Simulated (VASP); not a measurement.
# SrSnP (P1) in VASP: single point with PBEsol

Aim: the single point of SrSnP with PBEsol.

Program: VASP 6.6.1. These are calculated values, not measurements. Logs are shortened: lines on timing, memory, paths and dates and some standing lists are left out, and cuts for length are marked.

## 1. The cell of the first run

The typed cell holds 6 atoms: a = 4.394 Å, b = 4.365 Å, c = 8.947 Å, α = 89.67°, β = 89.07°, γ = 90.76°.

## 2. Single point, PBEsol

Input file INCAR:

```
ALGO     = Normal         # electronic algorithm
EDIFF    = 1E-6           # SCF threshold, eV
ENCUT    = 500            # plane-wave cutoff, eV
GGA      = PS             # functional
GGA_COMPAT= False        
ISIF     = 2              # what is computed and relaxed
ISMEAR   = 0              # smearing method
LASPH    = True           # aspherical terms in the spheres
LCHARG   = False          # write CHGCAR
LREAL    = False          # projectors in reciprocal space
LWAVE    = False          # write WAVECAR
NBANDS   = 38             # bands
NELM     = 120            # most SCF steps
PREC     = Accurate       # precision mode
SIGMA    = 0.1            # smearing width, eV
```

Input file KPOINTS:

```
k-points
0
Gamma
  4 4 2
```

Input file POSCAR:

```
SrSnP
1.0
    4.3932125651     -0.0668799090      0.0723202561
    0.0067617299      4.3642266314      0.0888974678
   -0.0040766839     -0.1303034975      8.9458452461
Sr Sn P
2 2 2
Direct
    0.0231516071      0.4936190270      0.6676838436
    0.5055809012     -0.0108042344      0.3325491877
    0.4999878062     -0.0240308015      0.9541670382
    0.0082237766      0.4914348029      0.0514848441
    0.0069200324      0.4964207459      0.3244351137
    0.4800979813      0.0075949306      0.6747708653
```

Potentials or basis: VASP PAW PBE potentials, release 64 (Sr_sv, Sn_d, P).

On the command line:

```bash
$ cat potpaw_PBE.64/Sr_sv/POTCAR potpaw_PBE.64/Sn_d/POTCAR potpaw_PBE.64/P/POTCAR > POTCAR
$ mpirun -np 1 vasp_std > vasp.out
```

OUTCAR:

```text
EDIFF = 1E-6
   ENCUT = 500
   GGA = PS
   ISIF = 2
   ISMEAR = 0
   LASPH = True
   LREAL = False
   NELM = 120
   PREC = Accurate

 ion  position               nearest neighbor table
   1  0.023  0.494  0.668-   6 2.94   6 2.99   5 3.07   6 3.17   6 3.30   4 3.43   3 3.94   3 4.04
                             3 4.04   3 4.07   2 4.21   2 4.28   2 4.37   2 4.38
   2  0.506  0.989  0.333-   5 3.05   6 3.06   5 3.10   5 3.10   5 3.14   3 3.39   4 3.95   4 3.99
                             4 3.99   4 4.02   1 4.21   1 4.28   1 4.37   1 4.38
   3  0.500  0.976  0.954-   6 2.51   4 3.11   4 3.22   4 3.25   4 3.28   2 3.39   1 3.94   1 4.04
                             1 4.04   1 4.07
   4  0.008  0.491  0.051-   5 2.44   3 3.11   3 3.22   3 3.25   3 3.28   1 3.43   2 3.95   2 3.99
                             2 3.99   2 4.02
   5  0.007  0.496  0.324-   4 2.44   2 3.05   1 3.07   2 3.10   2 3.10   2 3.14
   6  0.480  0.008  0.675-   3 2.51   1 2.94   1 2.99   2 3.06   1 3.17   1 3.30

  LATTYP: Found a triclinic cell.
 ALAT       =     4.3943167596
 B/A-ratio  =     2.2828317089
 C/A-ratio  =     0.9933596997
 COS(alpha) =     0.0006664453
 COS(beta)  =     0.0133326558
 COS(gamma) =     0.4525204230

  Lattice vectors:

 A1 = (   4.3932125651,  -0.0668799090,   0.0723202561)
 A2 = (   4.3891358812,  -0.1971834065,   9.0181655022)
 A3 = (  -0.0067617299,  -4.3642266314,  -0.0888974678)

Analysis of symmetry for initial positions (statically):
=====================================================================
 Subroutine PRICEL returns:
 Original cell was already a primitive cell.

 Routine SETGRP: Setting up the symmetry group for a
 triclinic supercell.

 Subroutine GETGRP returns: Found  1 space group operations
 (whereof  1 operations were pure point group operations)
 out of a pool of  2 trial point group operations.

The static configuration has the point symmetry C_1 .

Analysis of symmetry for dynamics (positions and initial velocities):
=====================================================================
 Subroutine PRICEL returns:
 Original cell was already a primitive cell.

 Routine SETGRP: Setting up the symmetry group for a
 triclinic supercell.

 Subroutine GETGRP returns: Found  1 space group operations
 (whereof  1 operations were pure point group operations)
 out of a pool of  2 trial point group operations.

The dynamic configuration has the point symmetry C_1 .

 Subroutine INISYM returns: Found  1 space group operations
[... 102 lines left out ...]
   EDIFFG = 0.1E-04   stopping-criterion for IOM
   NSW    =      0    number of steps for IOM
   IBRION =     -1    ionic relax: 0-MD 1-quasi-New 2-CG
   NFREE  =      0    steps in history (QN), initial steepest desc. (CG)
   ISIF   =      2    stress and relaxation
   ISYM   =      2    0-nonsym 1-usesym 2-fastsym
   POTIM  = 0.5000    time-step for ionic-motion
   TEBEG  =    0.0;   TEEND  =   0.0 temperature during run
   PSTRESS=    0.0 pullay stress
   NELECT =      58.0000    total number of electrons
   NUPDOWN=      -1.0000    fix difference up-down
   EMIN   =  10.00;   EMAX   =-10.00  energy-range for DOS
   EFERMI =   0.00;   METHOD = LEGACY
   ISMEAR =     0;   SIGMA  =   0.10  broadening in eV -4-tet -1-fermi 0-gaus
   EFERMI_NEDOS =   21; number of points for ismear=-14 and -15
   IALGO  =     38    algorithm
   IMIX   =      4    mixing-type and parameters
     AMIX     =   0.40;   BMIX     =  1.00
     AMIX_MAG =   1.60;   BMIX_MAG =  1.00
  volume/ion in A,a.u.               =      28.60       192.97
  Fermi-wavevector in a.u.,A,eV,Ry     =   1.140424  2.155089 17.695295  1.300568
  Thomas-Fermi vector in A             =   2.277126
   LORBIT       =      0    0 simple, 1 ext, 2 COOP (PROOUT), +10 PAW based schemes
   GGA     = PS    functional components
   LHFCALC =     F    Hartree Fock is set to
   AEXX    =    0.0000 exact exchange contribution
   IVDW    =     0    specifies the selected vdW correction
   LEPSILON=     F    determine dielectric tensor
   LRPA    =     F    only Hartree local field effects (RPA)
 non-spin polarized calculation
 Gauss-broadening in eV      SIGMA  =   0.10
  energy-cutoff  :      500.00
  volume of cell :      171.57
 maximum number of plane-waves:      4380
   NGX = 17   NGY = 15   NGZ = 33

 number of electron      58.0000002 magnetization

 Free energy of the ion-electron system (eV)
  ---------------------------------------------------
  ext. energy  EPLUGINS =         0.00000000
  ---------------------------------------------------
  free energy    TOTEN  =       -28.17572868 eV

  energy without entropy =      -28.16714568  energy(sigma->0) =      -28.17143718

 E-fermi :   4.5372     XC(G=0):  -9.3959

 val. band max:        4.5230275023   @ k =   0.0000   0.0000   0.0000
 cond. band min:       4.5390567622   @ k =   0.2500   0.0000   0.0000
 fundamental gap:      0.0160292600
 Fermi energy:         4.5371629369

 k-point     1 :       0.0000    0.0000    0.0000
  band No.  band energies     occupation
      1     -30.4238      2.00000
      2     -30.3575      2.00000
      3     -17.1282      2.00000
      4     -17.0538      2.00000
      5     -16.9967      2.00000
      6     -16.9518      2.00000
[... 809 lines left out ...]
     37       9.7948      0.00000
     38       9.8181      0.00000

------------------------ aborting loop because EDIFF is reached ----------------------------------------

  FORCE on cell =-STRESS in cart. coord.  units (eV):
  Direction    XX          YY          ZZ          XY          YZ          ZX
  --------------------------------------------------------------------------------------
  -------------------------------------------------------------------------------------
  Total       -1.5123450     -1.4138463     -0.8160156      0.5170951      0.0458976     -0.4848906
  in kB      -14.1223939    -13.2026057     -7.6200166      4.8286743      0.4285954     -4.5279456
  external PRESSURE =     -11.6483387 kB  Pullay stress =       0.0000000 kB

 VOLUME and BASIS-vectors are now :
 -----------------------------------------------------------------------------
  energy-cutoff  :      500.00
  volume of cell :      171.57
      direct lattice vectors                 reciprocal lattice vectors
     4.393212565 -0.066879909  0.072320256     0.227616838 -0.000354667  0.000098561
     0.006761730  4.364226631  0.088897468     0.003432172  0.229062359  0.003338043
    -0.004076684 -0.130303498  8.945845246    -0.001874213 -0.002273392  0.111749768

 POSITION                                       TOTAL-FORCE (eV/Angst)
 -----------------------------------------------------------------------------------
      0.10233      2.06572      6.01855        -0.602504      0.120351     -0.052832
      2.22646      4.23993      3.09943         0.074673      0.098076      0.121491
      2.19926      4.10158      8.65875         0.040730      0.228624     -0.533075
      0.03924      2.13747      0.50486        -0.044991     -0.151762     -0.056712
      0.03244      2.12375      2.94698        -0.063102     -0.078138      0.300084
      2.10647     -0.08689      6.07179         0.595194     -0.217150      0.221044
 -----------------------------------------------------------------------------------
    total drift:                               -0.000084      0.000101      0.000346

  FREE ENERGIE OF THE ION-ELECTRON SYSTEM (eV)
  ---------------------------------------------------
  free  energy   TOTEN  =       -28.1757286837 eV

  energy  without entropy=      -28.1671456849  energy(sigma->0) =      -28.17143718
```

Wall time 1.9 min (1 thread of Intel Xeon 8481C, shared host); peak memory 0.32 GiB.

Results:

- Free energy: -28.1757 eV
- Pressure: -1.2 GPa
- Largest force: 0.671 eV/Å
- Band gap on the k mesh: zero (bands 29 and 30 overlap by 2.71 eV)

Forces on the atoms (eV/Å):
```
Sr  -0.603  0.120 -0.053
Sr   0.075  0.098  0.121
Sn   0.041  0.229 -0.533
Sn  -0.045 -0.152 -0.057
P   -0.063 -0.078  0.300
P    0.595 -0.217  0.221
```

Caveat: the PAW data sets were made with another functional, which shifts forces and pressure a little; spin-orbit coupling is left out, which moves the levels of the heavy elements.
